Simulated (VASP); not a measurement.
# SrCd3 (Fm-3m) in VASP: further runs

The runs below take SrCd3 through single point, with r2SCAN.

Program: VASP 6.6.1. These are calculated values, not measurements. Logs are shortened: lines on timing, memory, paths and dates and some standing lists are left out, and cuts for length are marked.

### Step 1. The cell of the first run

The structure is cubic, space group Fm-3m (No. 225). Conventional cell: a = 7.311 Å, b = 7.311 Å, c = 7.311 Å, α = 90.00°, β = 90.00°, γ = 90.00°. Within 4.2 Å of Sr (site symmetry m-3m) lie 14 Cd at 3.17 to 3.66 Å. Within 4.2 Å of Cd (site symmetry -43m) lie 4 Sr at 3.17 Å and 10 Cd at 3.17 to 3.66 Å. Cd (site symmetry m-3m) has 8 Cd at 3.17 Å and 6 Sr at 3.66 Å within 4.2 Å.

### Step 2. Single point, r2SCAN

Input file POSCAR:

```
SrCd3
1.0
    0.0000000000      3.6557189737      3.6557189737
    3.6557189737      0.0000000000      3.6557189737
    3.6557189737      3.6557189737      0.0000000000
Sr Cd
1 3
Direct
    0.0000000000      0.0000000000      0.0000000000
    0.2500000000      0.2500000000      0.2500000000
    0.7500000000      0.7500000000      0.7500000000
    0.5000000000      0.5000000000      0.5000000000
```

Input file INCAR.step1:

```
ALGO = Normal
EDIFF = 1E-4
ENCUT = 520
GGA = PE
ISMEAR = -1
LASPH = True
LCHARG = False
LREAL = False
LWAVE = True
NBANDS = 31
NELM = 100
PREC = Accurate
SIGMA = 0.1
```

Input file INCAR.step2:

```
ALGO = Normal
EDIFF = 1E-6
ENCUT = 520
ISIF = 2
ISMEAR = -1
ISTART = 1
LASPH = True
LCHARG = False
LMIXTAU = True
LREAL = False
LWAVE = False
METAGGA = R2SCAN
NBANDS = 31
NELM = 100
PREC = Accurate
SIGMA = 0.1
```

Input file KPOINTS:

```
k-points
0
Gamma
  6 6 6
```

Potentials or basis: VASP PAW PBE potentials, release 64 (Sr_sv, Cd).

The run is started by

```console
> cat potpaw_PBE.64/Sr_sv/POTCAR potpaw_PBE.64/Cd/POTCAR > POTCAR
> cp INCAR.step1 INCAR
> mpirun -np 1 vasp_std > vasp.out
> cp INCAR.step2 INCAR
> mpirun -np 1 vasp_std > vasp.out
```

OUTCAR:

```text
EDIFF = 1E-6
   ENCUT = 520
   ISIF = 2
   ISMEAR = -1
   ISTART = 1
   LASPH = True
   LREAL = False
   METAGGA = R2SCAN
   NELM = 100
   PREC = Accurate

 ion  position               nearest neighbor table
   1  0.000  0.000  0.000-   3 3.17   3 3.17   3 3.17   2 3.17   3 3.17   2 3.17   2 3.17   2 3.17
                             4 3.66   4 3.66   4 3.66   4 3.66   4 3.66   4 3.66
   2  0.250  0.250  0.250-   1 3.17   1 3.17   1 3.17   1 3.17   4 3.17   4 3.17   4 3.17   4 3.17
                             3 3.66   3 3.66   3 3.66   3 3.66   3 3.66   3 3.66
   3  0.750  0.750  0.750-   4 3.17   4 3.17   4 3.17   1 3.17   4 3.17   1 3.17   1 3.17   1 3.17
                             2 3.66   2 3.66   2 3.66   2 3.66   2 3.66   2 3.66
   4  0.500  0.500  0.500-   2 3.17   2 3.17   2 3.17   2 3.17   3 3.17   3 3.17   3 3.17   3 3.17
                             1 3.66   1 3.66   1 3.66   1 3.66   1 3.66   1 3.66

  LATTYP: Found a face centered cubic cell.
 ALAT       =     7.3114379474

  Lattice vectors:

 A1 = (   0.0000000000,   3.6557189737,   3.6557189737)
 A2 = (   3.6557189737,   0.0000000000,   3.6557189737)
 A3 = (   3.6557189737,   3.6557189737,   0.0000000000)

Analysis of symmetry for initial positions (statically):
=====================================================================
 Subroutine PRICEL returns:
 Original cell was already a primitive cell.

 Routine SETGRP: Setting up the symmetry group for a
 face centered cubic supercell.

 Subroutine GETGRP returns: Found 48 space group operations
 (whereof 48 operations were pure point group operations)
 out of a pool of 48 trial point group operations.

The static configuration has the point symmetry O_h .

Analysis of symmetry for dynamics (positions and initial velocities):
=====================================================================
 Subroutine PRICEL returns:
 Original cell was already a primitive cell.

 Routine SETGRP: Setting up the symmetry group for a
 face centered cubic supercell.

 Subroutine GETGRP returns: Found 48 space group operations
 (whereof 48 operations were pure point group operations)
 out of a pool of 48 trial point group operations.

The dynamic configuration has the point symmetry O_h .

 Subroutine INISYM returns: Found 48 space group operations
 (whereof 48 operations are pure point group operations),
 and found     1 'primitive' translations

----------------------------------------------------------------------------------------

                                     Primitive cell

  volume of cell :      97.7121

  direct lattice vectors                    reciprocal lattice vectors
     0.000000000  3.655718974  3.655718974    -0.136772001  0.136772001  0.136772001
     3.655718974  0.000000000  3.655718974     0.136772001 -0.136772001  0.136772001
     3.655718974  3.655718974  0.000000000     0.136772001  0.136772001 -0.136772001

  length of vectors
     5.169967353  5.169967353  5.169967353     0.236896055  0.236896055  0.236896055

  position of ions in fractional coordinates (direct lattice)
     0.000000000  0.000000000  0.000000000
     0.250000000  0.250000000  0.250000000
     0.750000000  0.750000000  0.750000000
     0.500000000  0.500000000  0.500000000

  ion indices of the primitive-cell ions
   primitive index   ion index
                 1           1
                 2           2
                 3           3
                 4           4

----------------------------------------------------------------------------------------

 KPOINTS: k-points

Automatic generation of k-mesh.
 Grid dimensions read from file:
 generate k-points for:    6    6    6

 Generating k-lattice:

  Cartesian coordinates                     Fractional coordinates (reciprocal lattice)
    -0.022795334  0.022795334  0.022795334     0.166666667  0.000000000  0.000000000
     0.022795334 -0.022795334  0.022795334     0.000000000  0.166666667  0.000000000
     0.022795334  0.022795334 -0.022795334     0.000000000  0.000000000  0.166666667

  Length of vectors
     0.039482676  0.039482676  0.039482676

  Shift w.r.t. Gamma in fractional coordinates (k-lattice)
     0.000000000  0.000000000  0.000000000

 Subroutine IBZKPT returns following result:
 ===========================================

 Found     16 irreducible k-points:

 Following reciprocal coordinates:
            Coordinates               Weight
  0.000000  0.000000  0.000000      1.000000
  0.166667  0.000000  0.000000      8.000000
  0.333333  0.000000  0.000000      8.000000
  0.500000  0.000000  0.000000      4.000000
  0.166667  0.166667  0.000000      6.000000
  0.333333  0.166667  0.000000     24.000000
[... 8 lines left out ...]
 -0.333333  0.333333  0.166667     24.000000
 -0.333333  0.500000  0.166667     12.000000
   k-points           NKPTS =     16   k-points in BZ     NKDIM =     16   number of bands    NBANDS=     31
   number of dos      NEDOS =    301   number of ions     NIONS =      4
   total plane-waves  NPLWV =  64000
   dimension x,y,z NGX =    40 NGY =   40 NGZ =   40
   dimension x,y,z NGXF=    80 NGYF=   80 NGZF=   80
   ions per type =               1   3
   NGX,Y,Z   is equivalent  to a cutoff of  12.86, 12.86, 12.86 a.u.
   NGXF,Y,Z  is equivalent  to a cutoff of  25.72, 25.72, 25.72 a.u.
 SYSTEM =  unknown system
   PREC   = accura    normal or accurate (medium, high low for compatibility)
   ISTART =      1    job   : 0-new  1-cont  2-samecut
   ICHARG =      0    charge: 1-file 2-atom 10-const
   ISPIN  =      1    spin polarized calculation?
   LNONCOLLINEAR =      F non collinear calculations
   LSORBIT =      F    spin-orbit coupling
   LASPH  =      T    aspherical Exc in radial PAW
   ENCUT  =  520.0 eV  38.22 Ry    6.18 a.u.   9.61  9.61  9.61*2*pi/ulx,y,z
   NELM   =    100;   NELMIN=  2; NELMDL=  0     # of ELM steps
   EDIFF  = 0.1E-05   stopping-criterion for ELM
   LREAL  =      F    real-space projection
   EDIFFG = 0.1E-04   stopping-criterion for IOM
   NSW    =      0    number of steps for IOM
   IBRION =     -1    ionic relax: 0-MD 1-quasi-New 2-CG
   NFREE  =      0    steps in history (QN), initial steepest desc. (CG)
   ISIF   =      2    stress and relaxation
   ISYM   =      2    0-nonsym 1-usesym 2-fastsym
   POTIM  = 0.5000    time-step for ionic-motion
   TEBEG  =    0.0;   TEEND  =   0.0 temperature during run
   PSTRESS=    0.0 pullay stress
   NELECT =      46.0000    total number of electrons
   NUPDOWN=      -1.0000    fix difference up-down
   EMIN   =  10.00;   EMAX   =-10.00  energy-range for DOS
   EFERMI =   0.00;   METHOD = LEGACY
   ISMEAR =    -1;   SIGMA  =   0.10  broadening in eV -4-tet -1-fermi 0-gaus
   EFERMI_NEDOS =   21; number of points for ismear=-14 and -15
   IALGO  =     38    algorithm
   IMIX   =      4    mixing-type and parameters
     AMIX     =   0.40;   BMIX     =  1.00
     AMIX_MAG =   1.60;   BMIX_MAG =  1.00
  volume/ion in A,a.u.               =      24.43       164.85
  Fermi-wavevector in a.u.,A,eV,Ry     =   1.273536  2.406635 22.067215  1.621895
  Thomas-Fermi vector in A             =   2.406354
   LORBIT       =      0    0 simple, 1 ext, 2 COOP (PROOUT), +10 PAW based schemes
   METAGGA = R2SCAN    functional components
   LHFCALC =     F    Hartree Fock is set to
   AEXX    =    0.0000 exact exchange contribution
   IVDW    =     0    specifies the selected vdW correction
   LEPSILON=     F    determine dielectric tensor
   LRPA    =     F    only Hartree local field effects (RPA)
 non-spin polarized calculation
  energy-cutoff  :      520.00
  volume of cell :       97.71
 maximum number of plane-waves:      2685
 NGX is ok and might be reduce to    40
   NGX = 19   NGY = 19   NGZ = 19

 number of electron      46.0000020 magnetization

 Free energy of the ion-electron system (eV)
  ---------------------------------------------------
  ext. energy  EPLUGINS =         0.00000000
  ---------------------------------------------------
  free energy    TOTEN  =       -76.37544108 eV

  energy without entropy =      -76.32995715  energy(sigma->0) =      -76.35269911

 E-fermi :   2.8290     XC(G=0): -11.1171

 val. band max:        2.7280647434   @ k =  -0.3333   0.1667   0.0000
 cond. band min:       2.9278626963   @ k =   0.1667   0.0000   0.0000
 fundamental gap:      0.1997979529
 Fermi energy:         2.8290167093

 k-point     1 :       0.0000    0.0000    0.0000
  band No.  band energies     occupation
      1     -33.9805      2.00000
      2     -15.4946      2.00000
      3     -15.4946      2.00000
      4     -15.4946      2.00000
      5      -6.8141      2.00000
      6      -6.8141      2.00000
[... 23 lines left out ...]
     30       6.4099      0.00000
     31       9.3573      0.00000

 k-point     2 :       0.1667    0.0000    0.0000
  band No.  band energies     occupation
      1     -33.9801      2.00000
      2     -15.5056      2.00000
      3     -15.4957      2.00000
      4     -15.4957      2.00000
      5      -6.7581      2.00000
      6      -6.7581      2.00000
[... 23 lines left out ...]
     30       7.8188      0.00000
     31       8.2241      0.00000

 k-point     3 :       0.3333    0.0000    0.0000
  band No.  band energies     occupation
      1     -33.9794      2.00000
      2     -15.5269      2.00000
      3     -15.4979      2.00000
      4     -15.4979      2.00000
      5      -6.6615      2.00000
      6      -6.6291      2.00000
[... 23 lines left out ...]
     30       8.0385      0.00000
     31       9.4159      0.00000

 k-point     4 :       0.5000    0.0000    0.0000
  band No.  band energies     occupation
      1     -33.9790      2.00000
      2     -15.5373      2.00000
      3     -15.4990      2.00000
      4     -15.4990      2.00000
      5      -6.6344      2.00000
      6      -6.6344      2.00000
[... 363 lines left out ...]
     30       7.9631      0.00000
     31      10.1888      0.00000

 k-point    15 :      -0.3333    0.3333    0.1667
  band No.  band energies     occupation
      1     -33.9787      2.00000
      2     -15.5255      2.00000
      3     -15.5149      2.00000
      4     -15.5024      2.00000
      5      -6.6726      2.00000
      6      -6.6648      2.00000
[... 23 lines left out ...]
     30       9.4396      0.00000
     31      10.0791      0.00000

 k-point    16 :      -0.3333    0.5000    0.1667
  band No.  band energies     occupation
      1     -33.9786      2.00000
      2     -15.5288      2.00000
      3     -15.5115      2.00000
      4     -15.5044      2.00000
      5      -6.6825      2.00000
      6      -6.6714      2.00000
[... 23 lines left out ...]
     30      10.1276      0.00000
     31      10.2211      0.00000

------------------------ aborting loop because EDIFF is reached ----------------------------------------

  FORCE on cell =-STRESS in cart. coord.  units (eV):
  Direction    XX          YY          ZZ          XY          YZ          ZX
  --------------------------------------------------------------------------------------
  -------------------------------------------------------------------------------------
  Total        1.3745968      1.3745968      1.3745968      0.0000000      0.0000000     -0.0000000
  in kB       22.5391486     22.5391486     22.5391486      0.0000000      0.0000000     -0.0000000
  external PRESSURE =      22.5391486 kB  Pullay stress =       0.0000000 kB

 VOLUME and BASIS-vectors are now :
 -----------------------------------------------------------------------------
  energy-cutoff  :      520.00
  volume of cell :       97.71
      direct lattice vectors                 reciprocal lattice vectors
     0.000000000  3.655718974  3.655718974    -0.136772001  0.136772001  0.136772001
     3.655718974  0.000000000  3.655718974     0.136772001 -0.136772001  0.136772001
     3.655718974  3.655718974  0.000000000     0.136772001  0.136772001 -0.136772001

 POSITION                                       TOTAL-FORCE (eV/Angst)
 -----------------------------------------------------------------------------------
      0.00000      0.00000      0.00000        -0.000000      0.000000      0.000000
      1.82786      1.82786      1.82786         0.000000      0.000000      0.000000
      5.48358      5.48358      5.48358        -0.000000     -0.000000     -0.000000
      3.65572      3.65572      3.65572        -0.000000      0.000000      0.000000
 -----------------------------------------------------------------------------------
    total drift:                               -0.000000     -0.000000      0.000000

  FREE ENERGIE OF THE ION-ELECTRON SYSTEM (eV)
  ---------------------------------------------------
  free  energy   TOTEN  =       -76.3754410756 eV

  energy  without entropy=      -76.3299571506  energy(sigma->0) =      -76.35269911
```

Wall time 1.7 min (1 thread of Intel Xeon 6975P-C (Granite Rapids), shared host); peak memory 0.27 GiB.

What came out:

```
Free energy            : -76.3754 eV
Pressure               : 2.3 GPa
Band gap on the k mesh : zero (bands 23 and 24 overlap by 1.67 eV)
```

Caveat: the PAW data sets were made with another functional, which shifts forces and pressure a little.

(Part 1 of 2 ends here.)
